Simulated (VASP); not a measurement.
# LuAgO2 (R-3m) in VASP: further runs, part 2 of 3

VASP 6.6.1.

### 4 Single point, PBEsol

This run uses another cell than the first one, of 15.62 Å³/atom.

The input, INCAR:

```
  ALGO = Normal
  EDIFF = 1E-7
  ENCUT = 520
  GGA = PS
  ISIF = 2
  ISMEAR = 0
  LASPH = T
  LCHARG = F
  LREAL = F
  LWAVE = F
  NBANDS = 32
  NELM = 60
  PREC = Accurate
  SIGMA = 0.01
```

The input, KPOINTS:

```
k-points
0
Gamma
  8 8 8
```

The input, POSCAR:

```
LuAgO2
1.0
    1.7082903931      0.9862819183      6.1790894855
   -1.7082903931      0.9862819183      6.1790894855
    0.0000000000     -1.9725638366      6.1790894855
Lu Ag O
1 1 2
Direct
    0.5000000000      0.5000000000      0.5000000000
    0.0000000000      0.0000000000      0.0000000000
    0.8892484684      0.8892484684      0.8892484684
    0.1107515316      0.1107515316      0.1107515316
```

On the command line:

```console
$ cat potpaw_PBE.64/Lu/POTCAR potpaw_PBE.64/Ag/POTCAR potpaw_PBE.64/O/POTCAR > POTCAR
$ mpirun -np 1 vasp_std > vasp.out
```

It took 3.7 min on 1 thread of Intel Xeon 6975P-C (Granite Rapids), shared host; peak memory 0.42 GiB.

Results (log left out):

```
Free energy            : -27.7507 eV
Pressure               : -1.5 GPa
Largest force          : 0.083 eV/Å
Band gap on the k mesh : 2.13 eV (least direct gap 2.91 eV)
```

Forces on the atoms (eV/Å):
```
Lu   0.000  0.000  0.000
Ag   0.000  0.000  0.000
O    0.000  0.000  0.083
O    0.000  0.000 -0.083
```

Stress tensor (GPa, compression positive):
```
-1.37  0.00  0.00
 0.00 -1.37  0.00
 0.00  0.00 -1.76
```

Levels at points of the mesh, in eV from the valence-band top:
| k point | band 20 | band 21 | band 22 | band 23 | band 24 | band 25 | band 26 | band 27 | band 28 | band 29 |
| --- | --- | --- | --- | --- | --- | --- | --- | --- | --- | --- |
| (0.00, 0.00, 0.00) | -1.76 | -1.76 | -1.36 | -0.79 | -0.79 | 2.13 | 6.03 | 6.03 | 6.31 | 6.32 |
| (0.50, 0.00, 0.00) | -2.21 | -2.00 | -0.83 | -0.63 | 0.00 | 3.00 | 4.93 | 5.84 | 7.48 | 8.05 |
| (0.50, 0.50, 0.00) | -1.88 | -1.43 | -1.40 | -1.33 | -0.31 | 3.54 | 4.95 | 5.78 | 6.56 | 8.12 |
| (0.50, 0.50, 0.50) | -2.25 | -2.18 | -1.89 | -0.18 | -0.18 | 3.76 | 3.86 | 5.97 | 5.97 | 7.45 |

Caveat: the PAW data sets were made with another functional, which shifts forces and pressure a little; spin-orbit coupling is left out, which moves the levels of the heavy elements. A k mesh can miss the band edges.

### 5 Relaxation of cell and atoms, PBEsol, target pressure 2 GPa, at which the enthalpy is minimised

The input, INCAR:

```
SYSTEM = LuAgO2
PREC = Accurate
ENCUT = 600
EDIFF = 1E-7
ISMEAR = 0
SIGMA = 0.01
LREAL = .False.
LASPH = .True.
NELM = 60
ALGO = Normal
ISIF = 3
LWAVE = .False.
LCHARG = .False.
GGA = PS
IBRION = 2
NSW = 100
EDIFFG = -0.002
PSTRESS = 20.0
```

The input, KPOINTS:

```
Automatic mesh
0
Gamma
  8 8 8
  0 0 0
```

The input, POSCAR:

```
LuAgO2
1.0
    1.6956736323      0.9789976281      6.1631520536
   -1.6956736323      0.9789976281      6.1631520536
    0.0000000000     -1.9579952562      6.1631520536
Lu Ag O
1 1 2
Direct
    0.5000000000      0.5000000000      0.5000000000
    0.0000000000      0.0000000000      0.0000000000
    0.8894957859      0.8894957859      0.8894957859
    0.1105042141      0.1105042141      0.1105042141
```

Potentials or basis: VASP PAW PBE potentials, release 64 (Lu, Ag, O).

On the command line:

```console
$ cat potpaw_PBE.64/Lu/POTCAR potpaw_PBE.64/Ag/POTCAR potpaw_PBE.64/O/POTCAR > POTCAR
$ mpirun -np 1 vasp_std > vasp.out
```

OUTCAR:

```text
SYSTEM = LuAgO2
   PREC = Accurate
   ENCUT = 600
   EDIFF = 1E-7
   ISMEAR = 0
   LREAL = .False.
   LASPH = .True.
   NELM = 60
   ISIF = 3
   GGA = PS
   IBRION = 2
   NSW = 100
   EDIFFG = -0.002
   PSTRESS = 20.0

 ion  position               nearest neighbor table
   1  0.500  0.500  0.500-   4 2.22   4 2.22   3 2.22   3 2.22   4 2.22   3 2.22   2 3.65   2 3.65
                             2 3.65   2 3.65   2 3.65   2 3.65
   2  0.000  0.000  0.000-   3 2.04   4 2.04   1 3.65   1 3.65   1 3.65   1 3.65   1 3.65   1 3.65

   3  0.889  0.889  0.889-   2 2.04   1 2.22   1 2.22   1 2.22
   4  0.111  0.111  0.111-   2 2.04   1 2.22   1 2.22   1 2.22

  LATTYP: Found a trigonal (rhomboedric) cell.
 ALAT       =     6.4666984357
 COS(alpha) =     0.8624852410

  Lattice vectors:

 A1 = (   1.6956736323,   0.9789976281,   6.1631520536)
 A2 = (  -1.6956736323,   0.9789976281,   6.1631520536)
 A3 = (   0.0000000000,  -1.9579952562,   6.1631520536)

Analysis of symmetry for initial positions (statically):
=====================================================================
 Subroutine PRICEL returns:
 Original cell was already a primitive cell.

 Routine SETGRP: Setting up the symmetry group for a
 trigonal (rhombohedral) supercell.

 Subroutine GETGRP returns: Found 12 space group operations
 (whereof 12 operations were pure point group operations)
 out of a pool of 12 trial point group operations.

The static configuration has the point symmetry D_3d.

Analysis of symmetry for dynamics (positions and initial velocities):
=====================================================================
 Subroutine PRICEL returns:
[... 133 lines left out ...]
     AMIX_MAG =   1.60;   BMIX_MAG =  1.00
  volume/ion in A,a.u.               =      15.35       103.57
  Fermi-wavevector in a.u.,A,eV,Ry     =   1.508213  2.850109 30.949244  2.274705
  Thomas-Fermi vector in A             =   2.618697
   LORBIT       =      0    0 simple, 1 ext, 2 COOP (PROOUT), +10 PAW based schemes
   GGA     = PS    functional components
   LHFCALC =     F    Hartree Fock is set to
   AEXX    =    0.0000 exact exchange contribution
   IVDW    =     0    specifies the selected vdW correction
   LEPSILON=     F    determine dielectric tensor
   LRPA    =     F    only Hartree local field effects (RPA)
 conjugate gradient relaxation of ions
 non-spin polarized calculation
 Gauss-broadening in eV      SIGMA  =   0.01
  energy-cutoff  :      600.00
  volume of cell :       61.39
 maximum number of plane-waves:      2076
 NGX is ok and might be reduce to    54
   NGX = 25   NGY = 25   NGZ = 25

--------------------------------------- Ionic step        1  -------------------------------------------

 number of electron      48.0000001 magnetization

 Free energy of the ion-electron system (eV)
  ---------------------------------------------------
  ext. energy  EPLUGINS =         0.00000000
  ---------------------------------------------------
  free energy    TOTEN  =       -27.75799126 eV

  energy without entropy =      -27.75799126  energy(sigma->0) =      -27.75799126

------------------------ aborting loop because EDIFF is reached ----------------------------------------

  FORCE on cell =-STRESS in cart. coord.  units (eV):
  Direction    XX          YY          ZZ          XY          YZ          ZX
  --------------------------------------------------------------------------------------
  -------------------------------------------------------------------------------------
  Total        0.2116009      0.2116009      0.0458975      0.0000000      0.0000000      0.0000000
  in kB        5.5226822      5.5226822      1.1979035      0.0000000      0.0000000      0.0000000
  external PRESSURE =     -15.9189107 kB  Pullay stress =      20.0000000 kB
[... 267 lines left out ...]
--------------------------------------- Ionic step        8  -------------------------------------------

 number of electron      48.0000003 magnetization

 Free energy of the ion-electron system (eV)
  ---------------------------------------------------
  ext. energy  EPLUGINS =         0.00000000
  ---------------------------------------------------
  free energy    TOTEN  =       -27.75239558 eV

  energy without entropy =      -27.75239558  energy(sigma->0) =      -27.75239558

 E-fermi :   2.7429     XC(G=0): -11.2295

 val. band max:        2.6098297224   @ k =   0.5000   0.0000   0.0000
 cond. band min:       4.7950395850   @ k =   0.0000   0.0000   0.0000
 fundamental gap:      2.1852098626
 Fermi energy:         2.7429039377

 k-point     1 :       0.0000    0.0000    0.0000
  band No.  band energies     occupation
      1     -51.1465      2.00000
      2     -22.2665      2.00000
      3     -21.6958      2.00000
      4     -21.6958      2.00000
      5     -15.1619      2.00000
      6     -13.7111      2.00000
[... 733 lines left out ...]
     27       8.9286      0.00000
     28       9.6283      0.00000

 [... further k-points ...]

------------------------ aborting loop because EDIFF is reached ----------------------------------------

  FORCE on cell =-STRESS in cart. coord.  units (eV):
  Direction    XX          YY          ZZ          XY          YZ          ZX
  --------------------------------------------------------------------------------------
  -------------------------------------------------------------------------------------
  Total        0.7560857      0.7560857      0.7629916      0.0000000     -0.0000000      0.0000000
  in kB       19.9927495     19.9927495     20.1753597      0.0000000     -0.0000000      0.0000000
  external PRESSURE =       0.0536195 kB  Pullay stress =      20.0000000 kB
[... 23 lines left out ...]
  energy  without entropy=      -27.7523955834  energy(sigma->0) =      -27.75239558

  enthalpy is  TOTEN    =       -26.9960357311 eV   P V=        0.7563598524

 reached required accuracy - stopping structural energy minimisation
```

CONTCAR:

```text
LuAgO2
   1.00000000000000
     1.6863855154759246    0.9736351313528115    6.1504190297186394
    -1.6863855154759246    0.9736351313528115    6.1504190297186394
    -0.0000000000000000   -1.9472702627056231    6.1504190297186394
  Lu              Ag              O
     1     1     2
Direct
     0.5000000000000000    0.5000000000000000    0.5000000000000000
     0.0000000000000000    0.0000000000000000    0.0000000000000000
     0.8898882841356359    0.8898882841356359    0.8898882841356359
     0.1101117158643640    0.1101117158643640    0.1101117158643640

  0.00000000E+00  0.00000000E+00  0.00000000E+00
  0.00000000E+00  0.00000000E+00  0.00000000E+00
  0.00000000E+00  0.00000000E+00  0.00000000E+00
  0.00000000E+00  0.00000000E+00  0.00000000E+00
```

It took 33 min on 1 thread of Intel Xeon Platinum 8559C (Emerald Rapids), shared host; peak memory 0.59 GiB.

Results:

```
Free energy                                                : -27.7524 eV
Relaxed volume                                             : 15.15 Å³/atom
Relaxed cell                                               : a = 6.451 Å, b = 6.451 Å, c = 6.451 Å, α = 30.31°, β = 30.31°, γ = 30.31°
Space group after relaxing (to 0.1 Å)                      : R-3m (No. 166)
Energy change on relaxing (the run minimises the enthalpy) : +1.4 meV/atom
Ionic steps                                                : 8
Pressure after relaxing                                    : 2.0 GPa
Band gap on the k mesh                                     : 2.19 eV (least direct gap 2.94 eV)
```

The path:
```csv
step,energy change (eV),largest force (eV/Å),pressure (GPa),volume (Å³)
1,0.0000,0.0887,0.41,61.39
2,0.0159,0.0200,3.46,60.04
3,0.0051,0.0549,2.03,60.67
4,0.0050,0.0196,1.97,60.65
5,0.0052,0.0175,1.94,60.63
6,0.0059,0.0129,2.04,60.57
7,0.0056,0.0003,2.01,60.59
8,0.0056,0.0001,2.01,60.59
```

Final structure:
```yaml
crystal:
  lattice:
    - [1.68639, 0.97364, 6.15042]
    - [-1.68639, 0.97364, 6.15042]
    - [0.00000, -1.94727, 6.15042]
  atoms:
    - { symbol: Lu, position: [0.50000, 0.50000, 0.50000] }
    - { symbol: Ag, position: [0.00000, 0.00000, 0.00000] }
    - { symbol: O, position: [0.88989, 0.88989, 0.88989] }
    - { symbol: O, position: [0.11011, 0.11011, 0.11011] }
```

Caveat: the cell is relaxed towards a set pressure, so the run minimises the enthalpy, not the energy; the PAW data sets were made with another functional, which shifts forces and pressure a little; spin-orbit coupling is left out, which moves the levels of the heavy elements. A k mesh can miss the band edges.

(Part 2 of 3 ends here.)
